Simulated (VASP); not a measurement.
# As2Ru in VASP: notebook

One slab, As2Ru, is run at these levels: PBE; tasks: single point.

All numbers are computed with VASP 6.6.1; they aren't measurements. Logs are shortened: lines on timing, memory, paths and dates and some standing lists are left out, and cuts for length are marked.

### 1 The structure

The cell holds a slab with vacuum, 9 atoms: a = 2.969 Å, b = 5.428 Å, c = 15.833 Å, α = 90.00°, β = 90.00°, γ = 90.00°.

### 2 Single point, PBE

File INCAR:

```
PREC = Accurate
ENCUT = 400
EDIFF = 1E-7
ISMEAR = 1
SIGMA = 0.1
LREAL = F
LASPH = T
NELM = 120
ALGO = Normal
ISIF = 2
LWAVE = F
LCHARG = F
LDIPOL = T
IDIPOL = 3
DIPOL = 0.5 0.5 0.500
GGA = PE
NBANDS = 53
LVHAR = T
LVACPOTAV = T
```

File KPOINTS:

```
Automatic mesh
0
Gamma
  17 9 1
```

File POSCAR:

```
As2Ru
1.0
    2.9685000000      0.0000000000      0.0000000000
    0.0000000000      5.4279000000      0.0000000000
    0.0000000000      0.0000000000     15.8331311200
As Ru
6 3
Direct
    0.5000000000      0.6700000000      0.2526348054
    0.5000000000      0.3300000000      0.3568296806
    0.0000000000      0.8300000000      0.4479025624
    0.0000000000      0.1700000000      0.5520974376
    0.5000000000      0.6700000000      0.6431703194
    0.5000000000      0.3300000000      0.7473651946
    0.0000000000      0.0000000000      0.3047322430
    0.5000000000      0.5000000000      0.5000000000
    0.0000000000      0.0000000000      0.6952677570
```

Potentials or basis: VASP PAW PBE potentials, release 64 (As, Ru_pv).

Started as:

```bash
$ cat potpaw_PBE.64/As/POTCAR potpaw_PBE.64/Ru_pv/POTCAR > POTCAR
$ mpirun -np 1 vasp_std > vasp.out
```

OUTCAR:

```text
PREC = Accurate
   ENCUT = 400
   EDIFF = 1E-7
   ISMEAR = 1
   LREAL = F
   LASPH = T
   NELM = 120
   ISIF = 2
   GGA = PE

 Found     45 irreducible k-points:

 Following reciprocal coordinates:
            Coordinates               Weight
  0.000000  0.000000  0.000000      1.000000
  0.058824  0.000000  0.000000      2.000000
  0.117647  0.000000  0.000000      2.000000
  0.176471  0.000000  0.000000      2.000000
  0.235294  0.000000  0.000000      2.000000
  0.294118  0.000000  0.000000      2.000000
   k-points           NKPTS =     45   k-points in BZ     NKDIM =     45   number of bands    NBANDS=     53
   number of dos      NEDOS =    301   number of ions     NIONS =      9
   total plane-waves  NPLWV =  77760
   dimension x,y,z NGX =    20 NGY =   36 NGZ =  108
   dimension x,y,z NGXF=    40 NGYF=   72 NGZF=  216
   ions per type =               6   3
   NGX,Y,Z   is equivalent  to a cutoff of  11.20, 11.03, 11.34 a.u.
   NGXF,Y,Z  is equivalent  to a cutoff of  22.40, 22.05, 22.68 a.u.
 SYSTEM =  unknown system
   PREC   = accura    normal or accurate (medium, high low for compatibility)
   ISTART =      0    job   : 0-new  1-cont  2-samecut
   ICHARG =      2    charge: 1-file 2-atom 10-const
   ISPIN  =      1    spin polarized calculation?
   LNONCOLLINEAR =      F non collinear calculations
   LSORBIT =      F    spin-orbit coupling
   LASPH  =      T    aspherical Exc in radial PAW
   ENCUT  =  400.0 eV  29.40 Ry    5.42 a.u.   4.84  8.85 25.82*2*pi/ulx,y,z
   NELM   =    120;   NELMIN=  2; NELMDL= -5     # of ELM steps
   EDIFF  = 0.1E-06   stopping-criterion for ELM
   LREAL  =      F    real-space projection
   EDIFFG = 0.1E-05   stopping-criterion for IOM
   NSW    =      0    number of steps for IOM
   IBRION =     -1    ionic relax: 0-MD 1-quasi-New 2-CG
   NFREE  =      0    steps in history (QN), initial steepest desc. (CG)
   ISIF   =      2    stress and relaxation
   ISYM   =      2    0-nonsym 1-usesym 2-fastsym
   POTIM  = 0.5000    time-step for ionic-motion
   TEBEG  =    0.0;   TEEND  =   0.0 temperature during run
   PSTRESS=    0.0 pullay stress
   NELECT =      72.0000    total number of electrons
   NUPDOWN=      -1.0000    fix difference up-down
   EMIN   =  10.00;   EMAX   =-10.00  energy-range for DOS
   EFERMI =   0.00;   METHOD = LEGACY
   ISMEAR =     1;   SIGMA  =   0.10  broadening in eV -4-tet -1-fermi 0-gaus
   EFERMI_NEDOS =   21; number of points for ismear=-14 and -15
   IALGO  =     38    algorithm
   IMIX   =      4    mixing-type and parameters
     AMIX     =   0.40;   BMIX     =  1.00
     AMIX_MAG =   1.60;   BMIX_MAG =  1.00
  volume/ion in A,a.u.               =      28.35       191.29
  Fermi-wavevector in a.u.,A,eV,Ry     =   1.073842  2.029267 15.689380  1.153137
  Thomas-Fermi vector in A             =   2.209653
   LORBIT       =      0    0 simple, 1 ext, 2 COOP (PROOUT), +10 PAW based schemes
   GGA     = PE    functional components
   LHFCALC =     F    Hartree Fock is set to
   AEXX    =    0.0000 exact exchange contribution
   IVDW    =     0    specifies the selected vdW correction
   LEPSILON=     F    determine dielectric tensor
   LRPA    =     F    only Hartree local field effects (RPA)
 non-spin polarized calculation
 Methfessel and Paxton  Order N= 1 SIGMA  =   0.10
  energy-cutoff  :      400.00
  volume of cell :      255.11
 maximum number of plane-waves:      4662
 NGX is ok and might be reduce to    20
   NGX =  9   NGY = 17   NGZ = 51

 dipolmoment           0.000000      0.000000      0.000000 electrons x Angstroem

 number of electron      71.9999970 magnetization

 dipolmoment           0.000000      0.000000     -0.000000 electrons x Angstroem

 Free energy of the ion-electron system (eV)
  ---------------------------------------------------
  ext. energy  EPLUGINS =         0.00000000
  ---------------------------------------------------
  free energy    TOTEN  =       -56.10443956 eV

  energy without entropy =      -56.10800169  energy(sigma->0) =      -56.10562693

 E-fermi :   2.8873     XC(G=0):  -7.8541

 val. band max:        2.8523728242   @ k =   0.4706   0.1111   0.0000
 cond. band min:       2.8941346773   @ k =   0.2353   0.4444   0.0000
 fundamental gap:      0.0417618531
 Fermi energy:         2.8873215666

 k-point     1 :       0.0000    0.0000    0.0000
  band No.  band energies     occupation
      1     -40.0111      2.00000
      2     -39.9235      2.00000
      3     -39.7002      2.00000
      4     -39.7001      2.00000
      5     -39.6521      2.00000
      6     -39.5725      2.00000
[... 40 lines left out ...]
     47       7.8327      0.00000
     48       8.6354      0.00000

 k-point     2 :       0.0588    0.0000    0.0000
  band No.  band energies     occupation
      1     -40.0101      2.00000
      2     -39.9310      2.00000
      3     -39.6992      2.00000
      4     -39.6991      2.00000
      5     -39.6513      2.00000
      6     -39.5799      2.00000
[... 40 lines left out ...]
     47       7.8348      0.00000
     48       8.4143      0.00000

 k-point     3 :       0.1176    0.0000    0.0000
  band No.  band energies     occupation
      1     -40.0073      2.00000
      2     -39.9524      2.00000
      3     -39.6965      2.00000
      4     -39.6964      2.00000
      5     -39.6494      2.00000
      6     -39.6011      2.00000
[... 40 lines left out ...]
     47       7.2990      0.00000
     48       7.8154      0.00000

 k-point     4 :       0.1765    0.0000    0.0000
  band No.  band energies     occupation
      1     -40.0029      2.00000
      2     -39.9846      2.00000
      3     -39.6921      2.00000
      4     -39.6921      2.00000
      5     -39.6463      2.00000
      6     -39.6329      2.00000
[... 40 lines left out ...]
     47       6.8783      0.00000
     48       7.1344      0.00000

 k-point     5 :       0.2353    0.0000    0.0000
  band No.  band energies     occupation
      1     -40.0233      2.00000
      2     -39.9976      2.00000
      3     -39.6869      2.00000
      4     -39.6868      2.00000
      5     -39.6714      2.00000
      6     -39.6713      2.00000
[... 40 lines left out ...]
     47       6.7264      0.00000
     48       7.4358      0.00000

 k-point     6 :       0.2941    0.0000    0.0000
  band No.  band energies     occupation
      1     -40.0631      2.00000
      2     -39.9921      2.00000
      3     -39.7108      2.00000
      4     -39.7108      2.00000
      5     -39.6814      2.00000
      6     -39.6814      2.00000
[... 40 lines left out ...]
     47       6.9088      0.00000
     48       7.7018      0.00000

 [... further k-points ...]

 [bands above 48 left out]

------------------------ aborting loop because EDIFF is reached ----------------------------------------

  FORCE on cell =-STRESS in cart. coord.  units (eV):
  Direction    XX          YY          ZZ          XY          YZ          ZX
  --------------------------------------------------------------------------------------
  -------------------------------------------------------------------------------------
  Total        3.2686461      3.3592589     -0.5066841      0.0000000      2.1571949      0.0000000
  in kB       20.5278178     21.0968859     -3.1820877      0.0000000     13.5476592      0.0000000
  external PRESSURE =      12.8142053 kB  Pullay stress =       0.0000000 kB

 VOLUME and BASIS-vectors are now :
 -----------------------------------------------------------------------------
  energy-cutoff  :      400.00
  volume of cell :      255.11
      direct lattice vectors                 reciprocal lattice vectors
     2.968500000  0.000000000  0.000000000     0.336870473  0.000000000  0.000000000
     0.000000000  5.427900000  0.000000000     0.000000000  0.184233313  0.000000000
     0.000000000  0.000000000 15.833131120     0.000000000  0.000000000  0.063158701

 POSITION                                       TOTAL-FORCE (eV/Angst)
 -----------------------------------------------------------------------------------
      1.48425      3.63669      4.00000        -0.000000      0.031869     -0.825135
      1.48425      1.79121      5.64973        -0.000000      0.131191     -0.425153
      0.00000      4.50516      7.09170         0.000000      0.013048     -1.111288
      0.00000      0.92274      8.74143        -0.000000     -0.013048      1.111288
      1.48425      3.63669     10.18340        -0.000000     -0.131191      0.425153
      1.48425      1.79121     11.83313        -0.000000     -0.031869      0.825135
      0.00000      0.00000      4.82487         0.000000     -0.488824      1.688010
      1.48425      2.71395      7.91657        -0.000000      0.000000      0.000000
      0.00000      0.00000     11.00827        -0.000000      0.488824     -1.688010
 -----------------------------------------------------------------------------------
    total drift:                                0.000000      0.000000      0.000000

  FREE ENERGIE OF THE ION-ELECTRON SYSTEM (eV)
  ---------------------------------------------------
  free  energy   TOTEN  =       -56.1044395565 eV

  energy  without entropy=      -56.1080016906  energy(sigma->0) =      -56.10562693
```

Wall time 5.7 min (1 thread of AMD EPYC 9R45 (Zen 5), shared host); peak memory 0.43 GiB.

These settings aren't checked as converged: the numbers below hold their error.

Results:

| Property | Result |
| --- | --- |
| Free energy | -56.1044 eV |
| Largest force | 1.757 eV/Å |
| Band gap on the k mesh | none (metal or under the smearing width) |

### 3 Single point, PBE

This run uses another cell than the first one, of 35.51 Å³/atom, 1.253 times its volume.

Edit INCAR of step 2 so:

```diff
@@ -4,3 +4,3 @@
 ISMEAR = 1
-SIGMA = 0.1
+SIGMA = 0.02
 LREAL = F
```

File KPOINTS:

```
Automatic mesh
0
Gamma
  14 8 1
```

File POSCAR:

```
As2Ru
1.0
    2.9685000000      0.0000000000      0.0000000000
    0.0000000000      5.4279000000      0.0000000000
    0.0000000000      0.0000000000     19.8331311200
As Ru
6 3
Direct
    0.5000000000      0.6700000000      0.3025240928
    0.5000000000      0.3300000000      0.3857046612
    0.0000000000      0.8300000000      0.4584097158
    0.0000000000      0.1700000000      0.5415902842
    0.5000000000      0.6700000000      0.6142953388
    0.5000000000      0.3300000000      0.6974759072
    0.0000000000      0.0000000000      0.3441143770
    0.5000000000      0.5000000000      0.5000000000
    0.0000000000      0.0000000000      0.6558856230
```

Potentials or basis: VASP PAW PBE potentials, release 64 (As, Ru_pv).

Started as:

```bash
$ cat potpaw_PBE.64/As/POTCAR potpaw_PBE.64/Ru_pv/POTCAR > POTCAR
$ mpirun -np 1 vasp_std > vasp.out
```

Run time: 7.8 min. Hardware: 1 thread of AMD EPYC 9R45 (Zen 5), shared host; peak memory 0.48 GiB.

These settings aren't checked as converged: the numbers below hold their error.

What came out:

- Free energy: -56.1065 eV
- Largest force: 1.757 eV/Å
- Band gap on the k mesh: none (metal or under the smearing width)
- Work function of the upper face: 4.89 eV
- Work function of the lower face: 4.89 eV

### 4 Single point, PBE

This run uses another cell than the first one, of 40.88 Å³/atom, 1.442 times its volume.

Edit INCAR of step 3 so:

```diff
@@ -4,3 +4,3 @@
 ISMEAR = 1
-SIGMA = 0.02
+SIGMA = 0.1
 LREAL = F
```

KPOINTS is that of step 3.

File POSCAR:

```
As2Ru
1.0
    2.9685000000      0.0000000000      0.0000000000
    0.0000000000      5.4279000000      0.0000000000
    0.0000000000      0.0000000000     22.8331311200
As Ru
6 3
Direct
    0.5000000000      0.6700000000      0.3284700622
    0.5000000000      0.3300000000      0.4007217001
    0.0000000000      0.8300000000      0.4638741811
    0.0000000000      0.1700000000      0.5361258189
    0.5000000000      0.6700000000      0.5992782999
    0.5000000000      0.3300000000      0.6715299378
    0.0000000000      0.0000000000      0.3645958811
    0.5000000000      0.5000000000      0.5000000000
    0.0000000000      0.0000000000      0.6354041189
```

Started as:

```bash
$ cat potpaw_PBE.64/As/POTCAR potpaw_PBE.64/Ru_pv/POTCAR > POTCAR
$ mpirun -np 1 vasp_std > vasp.out
```

Run time: 8.5 min. Hardware: 1 thread of AMD EPYC 9R45 (Zen 5), shared host; peak memory 0.53 GiB.

The run converged, but some of its settings lie outside the range that counts as converged, so its numbers aren't taken as properties of the slab.

What came out:

* Free energy: -56.1062 eV
* Largest force: 1.760 eV/Å
* Band gap on the k mesh: none (metal or under the smearing width)
* Work function of the upper face: 4.88 eV
* Work function of the lower face: 4.88 eV

### 5 Single point, PBE

This run uses another cell than the first one, of 46.25 Å³/atom, 1.632 times its volume.

INCAR is that of step 4.

KPOINTS is that of step 4.

File POSCAR:

```
As2Ru
1.0
    2.9685000000      0.0000000000      0.0000000000
    0.0000000000      5.4279000000      0.0000000000
    0.0000000000      0.0000000000     25.8331311200
As Ru
6 3
Direct
    0.5000000000      0.6700000000      0.3483898238
    0.5000000000      0.3300000000      0.4122508832
    0.0000000000      0.8300000000      0.4680694703
    0.0000000000      0.1700000000      0.5319305297
    0.5000000000      0.6700000000      0.5877491168
    0.5000000000      0.3300000000      0.6516101762
    0.0000000000      0.0000000000      0.3803203535
    0.5000000000      0.5000000000      0.5000000000
    0.0000000000      0.0000000000      0.6196796465
```

Potentials or basis: VASP PAW PBE potentials, release 64 (As, Ru_pv).

Started as:

```bash
$ cat potpaw_PBE.64/As/POTCAR potpaw_PBE.64/Ru_pv/POTCAR > POTCAR
$ mpirun -np 1 vasp_std > vasp.out
```

OUTCAR:

```text
PREC = Accurate
   ENCUT = 400
   EDIFF = 1E-7
   ISMEAR = 1
   LREAL = F
   LASPH = T
   NELM = 120
   ISIF = 2
   GGA = PE

 Found     40 irreducible k-points:

 Following reciprocal coordinates:
            Coordinates               Weight
  0.000000  0.000000  0.000000      1.000000
  0.071429  0.000000  0.000000      2.000000
  0.142857  0.000000  0.000000      2.000000
  0.214286  0.000000  0.000000      2.000000
  0.285714  0.000000  0.000000      2.000000
  0.357143  0.000000  0.000000      2.000000
[... 396 lines left out ...]
  in kB       12.6632625     12.8051193     -1.9296488      0.0000000      8.3732363      0.0000000
  external PRESSURE =       7.8462443 kB  Pullay stress =       0.0000000 kB

 VOLUME and BASIS-vectors are now :
 -----------------------------------------------------------------------------
  energy-cutoff  :      400.00
  volume of cell :      416.24
      direct lattice vectors                 reciprocal lattice vectors
     2.968500000  0.000000000  0.000000000     0.336870473  0.000000000  0.000000000
     0.000000000  5.427900000  0.000000000     0.000000000  0.184233313  0.000000000
     0.000000000  0.000000000 25.833131120     0.000000000  0.000000000  0.038709980

 POSITION                                       TOTAL-FORCE (eV/Angst)
 -----------------------------------------------------------------------------------
      1.48425      3.63669      9.00000         0.000000      0.026751     -0.829597
      1.48425      1.79121     10.64973         0.000000      0.141254     -0.420012
      0.00000      4.50516     12.09170         0.000000      0.015718     -1.112248
      0.00000      0.92274     13.74143         0.000000     -0.015718      1.112248
      1.48425      3.63669     15.18340         0.000000     -0.141254      0.420012
      1.48425      1.79121     16.83313         0.000000     -0.026751      0.829597
      0.00000      0.00000      9.82487         0.000000     -0.494327      1.689836
      1.48425      2.71395     12.91657         0.000000      0.000000     -0.000000
      0.00000      0.00000     16.00827         0.000000      0.494327     -1.689836
 -----------------------------------------------------------------------------------
    total drift:                               -0.000000      0.000000      0.000000

  FREE ENERGIE OF THE ION-ELECTRON SYSTEM (eV)
  ---------------------------------------------------
  free  energy   TOTEN  =       -56.1063326320 eV

  energy  without entropy=      -56.1099142731  energy(sigma->0) =      -56.10752651

 vacuum level on the upper side and lower side of the slab         4.768         4.768
```

OSZICAR:

```text
N       E                     dE             d eps       ncg     rms          rms(c)
DAV:   1     0.400265365143E+03    0.40027E+03   -0.32143E+04  5424   0.911E+02
DAV:   2    -0.311744333102E+02   -0.43144E+03   -0.41540E+03  5157   0.241E+02
DAV:   3    -0.570213956416E+02   -0.25847E+02   -0.25233E+02  5144   0.526E+01
[... 19 lines left out ...]
DAV:  23    -0.561063298176E+02   -0.24576E-05   -0.67981E-08  3459   0.442E-04    0.162E-04
DAV:  24    -0.561063314673E+02   -0.16497E-05   -0.20951E-08  3312   0.266E-04    0.877E-05
DAV:  25    -0.561063322549E+02   -0.78759E-06   -0.12832E-08  3283   0.206E-04    0.309E-05
DAV:  26    -0.561063325387E+02   -0.28385E-06   -0.55074E-09  3234   0.134E-04    0.190E-05
DAV:  27    -0.561063326320E+02   -0.93291E-07   -0.22624E-09  3189   0.943E-05
   1 F= -.56106333E+02 E0= -.56107527E+02  d E =0.358164E-02
```

stdout:

```text
POSCAR found type information on POSCAR AsRu
 POSCAR found :  2 types and       9 ions
 scaLAPACK will be used
 LDA part: xc-table for (Slater+PW92), standard interpolation
 POSCAR, INCAR and KPOINTS ok, starting setup
 FFT: planning ... GRIDC
 FFT: planning ... GRID_SOFT
 FFT: planning ... GRID
 WAVECAR not read
 entering main loop
 -----------------------------------------------------------------------------
|                                                                             |
|           W    W    AA    RRRRR   N    N  II  N    N   GGGG   !!!           |
|           W    W   A  A   R    R  NN   N  II  NN   N  G    G  !!!           |
|           W    W  A    A  R    R  N N  N  II  N N  N  G       !!!           |
|           W WW W  AAAAAA  RRRRR   N  N N  II  N  N N  G  GGG   !            |
|           WW  WW  A    A  R   R   N   NN  II  N   NN  G    G                |
|           W    W  A    A  R    R  N    N  II  N    N   GGGG   !!!           |
|                                                                             |
|     Did not find any points to average over, which means that no vacuum     |
|     field-free region was found. Please increase the size of  your cell     |
|     in the dimension of the dipole correction to obtain accurate            |
|     workfunction values.                                                    |
|                                                                             |
 -----------------------------------------------------------------------------
```

Wall time 11 min (1 thread of AMD EPYC 9R45 (Zen 5), shared host); peak memory 0.61 GiB.

These settings aren't checked as converged: the numbers below hold their error.

What came out:

```
Free energy                     : -56.1063 eV
Largest force                   : 1.761 eV/Å
Band gap on the k mesh          : none (metal or under the smearing width)
Work function of the upper face : 4.88 eV
Work function of the lower face : 4.88 eV
```
